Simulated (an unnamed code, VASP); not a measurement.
## NiS: VASP beside the unnamed code

Aim: how closely do two programs agree when they are given the same cell, functional and k mesh? The cell comes out of the VASP series on this material, whose earlier steps may have relaxed, scaled or displaced it; both programs get it as it stands.

Program: the unnamed code. Level of theory: plane waves, with VASP 6.6.1 beside it; relaxation of cell and atoms at PBEsol with D3(BJ). Results are calculated unless marked as measured.

## Step 1: The starting structure

The structure is hexagonal, space group P6_3/mmc (No. 194). The conventional cell has a = 3.373 Å, b = 3.373 Å, c = 5.040 Å, α = 90.00°, β = 90.00°, γ = 120.00°. Nearest to Ni lie 6 S at 2.32 Å and 2 Ni at 2.52 Å. Nearest to S lie 6 Ni at 2.32 Å. Farther neighbours and most contacts between anions are not listed.

## Step 2: VASP: relaxation of cell and atoms, PBEsol with D3(BJ)

The relaxed volume is the usual yardstick between codes: its relative difference is about their pressure difference at one cell divided by the bulk modulus.

Lines of VASP's logs that name or quote its potential files are left out.

Contents of INCAR:

```
SYSTEM = NiS
PREC = Accurate
ENCUT = 450
EDIFF = 1E-06
NELM = 100
ISMEAR = 1
SIGMA = 0.15
LREAL = .FALSE.
ALGO = Normal
GGA = PS
IVDW = 12
NBANDS = 24
ISPIN = 2
MAGMOM = 1 -1 0 0
LMAXMIX = 4
LORBIT = 11
LWAVE = .FALSE.
LCHARG = .FALSE.
KPAR = 4
IBRION = 2
NSW = 50
ISIF = 3
EDIFFG = -0.004
```

Contents of POSCAR:

```
NiS
1.0
    3.3726407576      0.0000000000      0.0000000000
   -1.6863203788      2.9207925739      0.0000000000
    0.0000000000      0.0000000000      5.0401303257
Ni S
2 2
Direct
    0.0000000000      0.0000000000      0.5000000000
    0.0000000000      0.0000000000      0.0000000000
    0.6666666667      0.3333333333      0.7500000000
    0.3333333333      0.6666666667      0.2500000000
```

Contents of KPOINTS:

```
Automatic mesh
0
Gamma
12 12 8
0 0 0
```

The projector-augmented-wave data sets are Ni and S (PBE family, release 64).

The run is started by

```sh
mpirun -np 4 vasp_std
```

Numbers of over 12 decimals in the logs are rounded to 6 here.

What it wrote:

```text
[banner, memory and clock lines left out]
running    4 mpi-ranks, on    1 nodes
 distrk:  each k-point on    1 cores,    4 groups
 distr:  one band on    1 cores,    1 groups

 POSCAR found type information on POSCAR NiS
 POSCAR found :  2 types and       4 ions
|                                                                             |
|               ----> ADVICE to this user running VASP <----                  |
|                                                                             |
|     You enforced a specific xc type in the INCAR file but a different       |
|     [... a line on the potential file left out ...]
|     I HOPE YOU KNOW WHAT YOU ARE DOING!                                     |
|                                                                             |

 LDA part: xc-table for (Slater+PW92), standard interpolation
 POSCAR, INCAR and KPOINTS ok, starting setup
 FFT: planning ... GRIDC
 FFT: planning ... GRID_SOFT
 FFT: planning ... GRID
 WAVECAR not read
 entering main loop
       N       E                     dE             d eps       ncg     rms          rms(c)
DAV:   1     0.198424988797E+03    0.19842E+03   -0.12994E+04  9176   0.141E+03
DAV:   2    -0.816054846186E+01   -0.20659E+03   -0.19242E+03  9664   0.304E+02
DAV:   3    -0.242595646124E+02   -0.16099E+02   -0.15409E+02 11472   0.953E+01
DAV:   4    -0.247331464960E+02   -0.47358E+00   -0.47250E+00 10656   0.165E+01
DAV:   5    -0.247506744253E+02   -0.17528E-01   -0.17524E-01 12240   0.322E+00    0.234E+01
DAV:   6    -0.264146797601E+02   -0.16640E+01   -0.27562E+01 10720   0.102E+02    0.236E+01
DAV:   7    -0.224573414381E+02    0.39573E+01   -0.10468E+01 10552   0.793E+01    0.828E+00
DAV:   8    -0.225506692351E+02   -0.93328E-01   -0.11613E+00 12688   0.807E+00    0.242E+00
DAV:   9    -0.225244156884E+02    0.26254E-01   -0.47126E-02 12960   0.413E+00    0.780E-01
DAV:  10    -0.225238231448E+02    0.59254E-03   -0.10962E-02 13784   0.924E-01    0.361E-01
DAV:  11    -0.225235126724E+02    0.31047E-03   -0.10805E-03 14296   0.388E-01    0.125E-01
DAV:  12    -0.225234953781E+02    0.17294E-04   -0.21477E-04 14416   0.255E-01    0.438E-02
DAV:  13    -0.225235124436E+02   -0.17066E-04   -0.49763E-05 10784   0.659E-02    0.303E-02
DAV:  14    -0.225235102205E+02    0.22232E-05   -0.13966E-06  8352   0.167E-02    0.219E-02
DAV:  15    -0.225235077037E+02    0.25168E-05   -0.40139E-06 11368   0.286E-02    0.677E-03
DAV:  16    -0.225235076865E+02    0.17136E-07   -0.14661E-06  6840   0.112E-02
   1 F= -.24033665E+02 E0= -.24033301E+02  d E =-.240337E+02  mag=    -0.0000
 curvature:   0.00 expect dE= 0.000E+00 dE for cont linesearch  0.000E+00
 trial: gam= 0.00000 g(F)=  0.122E-50 g(S)=  0.355E-04 ort = 0.000E+00 (trialstep = 0.100E+01)
 search vector abs. value=  0.355E-04
 bond charge predicted
       N       E                     dE             d eps       ncg     rms          rms(c)
DAV:   1    -0.225224140413E+02    0.10937E-02   -0.56338E-03  9960   0.110E+00    0.200E-01
DAV:   2    -0.225225809621E+02   -0.16692E-03   -0.42998E-03 10368   0.141E+00    0.202E-01
DAV:   3    -0.225219370126E+02    0.64395E-03   -0.14081E-03 10384   0.869E-01    0.472E-02
DAV:   4    -0.225219164379E+02    0.20575E-04   -0.12447E-04 10608   0.781E-02    0.211E-02
DAV:   5    -0.225219145232E+02    0.19147E-05   -0.40260E-06 10888   0.268E-02    0.134E-02
DAV:   6    -0.225219143915E+02    0.13171E-06   -0.20266E-06  6344   0.119E-02
   2 F= -.24033664E+02 E0= -.24033296E+02  d E =0.169097E-05  mag=     0.0000
 trial-energy change:    0.000002  1 .order   -0.000022   -0.000035   -0.000008
 step:   1.3082(harm=  1.3082)  dis= 0.00000  next Energy=   -24.033688 (dE=-0.232E-04)
 reached required accuracy - stopping structural energy minimisation
```

OUTCAR, selected parts (step 2):

```text
ion  position               nearest neighbor table
   1  0.000  0.000  0.500-   3 2.32   4 2.32   4 2.32   3 2.32   3 2.32   4 2.32   2 2.52   2 2.52

  LATTYP: Found a hexagonal cell.
 ALAT       =     3.3726407576
 C/A-ratio  =     1.4944165975

 Subroutine GETGRP returns: Found 24 space group operations
 (whereof 12 operations were pure point group operations)

The static configuration has the point symmetry D_3d.
 The point group associated with its full space group is D_6h.

 Found     95 irreducible k-points:

   k-points           NKPTS =     95   k-points in BZ     NKDIM =     95   number of bands    NBANDS=     24

   dimension x,y,z NGX =    24 NGY =   24 NGZ =   36
   dimension x,y,z NGXF=    48 NGYF=   48 NGZF=   72

   ENCUT  =  450.0 eV  33.07 Ry    5.75 a.u.   5.83  5.83  8.72*2*pi/ulx,y,z

   NELECT =      32.0000    total number of electrons

 k-points in reciprocal lattice and weights: Automatic mesh
   0.00000000  0.00000000  0.00000000       0.001
   0.08333333 -0.00000000  0.00000000       0.005
   0.16666667 -0.00000000  0.00000000       0.005
   0.25000000 -0.00000000  0.00000000       0.005
   0.33333333 -0.00000000  0.00000000       0.005
   0.41666667 -0.00000000  0.00000000       0.005
   0.50000000 -0.00000000  0.00000000       0.003
   0.08333333  0.08333333  0.00000000       0.005
   0.16666667  0.08333333  0.00000000       0.010
[...]
0.33333333  0.25000000  0.50000000       0.010
   0.33333333  0.33333333  0.50000000       0.002

 Edisp (eV)   -1.51016

 average (electrostatic) potential at core
       1 -81.7303       2 -81.7303       3 -83.0367       4 -83.0367

 E-fermi :   9.8093

 spin component 1
 k-point     1 :       0.0000    0.0000    0.0000
  band No.  band energies     occupation
    ...
     12       8.0453      1.00000
     13       8.2102      1.00000
     14       8.2102      1.00000
     15       9.1658      1.00000
     16       9.5237      1.01076
     17      11.4935     -0.00000
     18      11.4935     -0.00000
     19      13.0739      0.00000
     20      14.9522      0.00000
     21      16.3241      0.00000
    ...

 k-point     2 :       0.0833   -0.0000    0.0000
  band No.  band energies     occupation
    ...
     12       8.1629      1.00000
     13       8.1721      1.00000
     14       8.2076      1.00000
     15       9.4477      1.00171
     16       9.5023      1.00686
     17      11.0406     -0.00000
     18      11.4099     -0.00000
     19      13.6900      0.00000
     20      15.3934      0.00000
     21      16.2273      0.00000
    ...

 k-point     3 :       0.1667   -0.0000    0.0000
  band No.  band energies     occupation
    ...
     11       7.8549      1.00000
     12       8.1146      1.00000
     13       8.2019      1.00000
     14       8.2822      1.00000
     15       9.4151      1.00064
     16       9.9896     -0.03537
     17      10.3347     -0.00000
     18      11.2995     -0.00000
     19      14.4217      0.00000
     20      16.1549      0.00000
    ...

 k-point     4 :       0.2500   -0.0000    0.0000
  band No.  band energies     occupation
    ...
     12       8.0545      1.00000
     13       8.1993      1.00000
     14       8.2156      1.00000
     15       9.2355      1.00000
     16       9.6936      0.98233
     17      10.4297     -0.00000
     18      11.3278     -0.00000
     19      14.4772      0.00000
     20      16.0956      0.00000
     21      16.2734      0.00000
    ...

 k-point     5 :       0.3333   -0.0000    0.0000
  band No.  band energies     occupation
    ...
     12       7.9904      1.00000
     13       8.0251      1.00000
     14       8.2079      1.00000
     15       8.9176      1.00000
     16       9.2510      1.00000
     17      10.6018     -0.00000
     18      11.4611     -0.00000
     19      14.3481      0.00000
     20      15.4153      0.00000
     21      15.5297      0.00000
    ...

 k-point     6 :       0.4167   -0.0000    0.0000
  band No.  band energies     occupation
    ...
     12       7.8473      1.00000
     13       7.9162      1.00000
     14       8.2288      1.00000
     15       8.5448      1.00000
     16       9.0627      1.00000
     17      10.5869     -0.00000
     18      11.5874     -0.00000
     19      14.3112      0.00000
     20      14.8802      0.00000
     21      15.2730      0.00000
    ...

 Edisp (eV)   -1.51175

  Total      -0.00622    -0.00622    -0.00940     0.00000     0.00000     0.00000
  in kB      -0.20080    -0.20080    -0.30370     0.00000     0.00000     0.00000
  external pressure =       -0.24 kB  Pullay stress =        0.00 kB

  energy-cutoff  :      450.00
  volume of cell :       49.59
      direct lattice vectors                 reciprocal lattice vectors
     3.371444735 -0.000000000  0.000000000     0.296608747  0.171247140  0.000000000
    -1.685722368  2.919756788 -0.000000000     0.000000000  0.342494280 -0.000000000
    -0.000000000  0.000000000  5.038014977     0.000000000  0.000000000  0.198490875

 POSITION                                       TOTAL-FORCE (eV/Angst)
 -----------------------------------------------------------------------------------
     -0.00000      0.00000      2.51901        -0.000000      0.000000      0.000000
     -0.00000      0.00000      5.03801        -0.000000      0.000000      0.000000
      1.68572      0.97325      3.77851         0.000000     -0.000000      0.000000
     -0.00000      1.94650      1.25950        -0.000000      0.000000     -0.000000
 -----------------------------------------------------------------------------------
    total drift:                               -0.000000      0.000000      0.000000

  FREE ENERGIE OF THE ION-ELECTRON SYSTEM (eV)
  ---------------------------------------------------
  free  energy   TOTEN  =       -24.0336635816 eV

  energy  without entropy=      -24.0325623148  energy(sigma->0) =      -24.03329649

 reached required accuracy - stopping structural energy minimisation

 total charge
# of ion       s       p       d       tot
------------------------------------------
    1        0.430   0.549   8.473   9.451
    2        0.430   0.549   8.473   9.451
    3        1.349   2.290   0.000   3.639
    4        1.349   2.290   0.000   3.639
--------------------------------------------------
tot          3.557   5.677  16.946  26.180

 magnetization (x)
# of ion       s       p       d       tot
------------------------------------------
    1        0.000   0.000   0.000   0.000
    2       -0.000  -0.000  -0.000  -0.000
    3        0.000   0.000   0.000   0.000
    4        0.000   0.000   0.000   0.000
--------------------------------------------------
tot          0.000   0.000   0.000   0.000

[... 1 further part left out ...]
```

CONTCAR:

```
NiS
   1.00000000000000
     3.3714447352114001   -0.0000000000000000    0.0000000000000000
    -1.6857223676057000    2.9197567881279993   -0.0000000000000000
    -0.0000000000000000    0.0000000000000000    5.0380149769623088
  Ni              S
     2     2
Direct
     0.0000000000000000    0.0000000000000000    0.5000000000000000
     0.0000000000000000    0.0000000000000000    1.0000000000000000
     0.6666666667000030    0.3333333332999970    0.7500000000000000
     0.3333333332999970    0.6666666667000030    0.2500000000000000
```

[end of part 1 of 2]

[Lines on the potential files, build, host, timing and source positions are cut from VASP's logs without a mark.]

[Logs are printed without paths, hosts, clocks, repeated set-up lines and the standing remarks that a program may print on its own settings, such as how far it seeks lower states.]

[Hosts, paths, dates, database ids (printed as entryN), source tags and the programs' standing remarks are cut or masked in the printed files.]
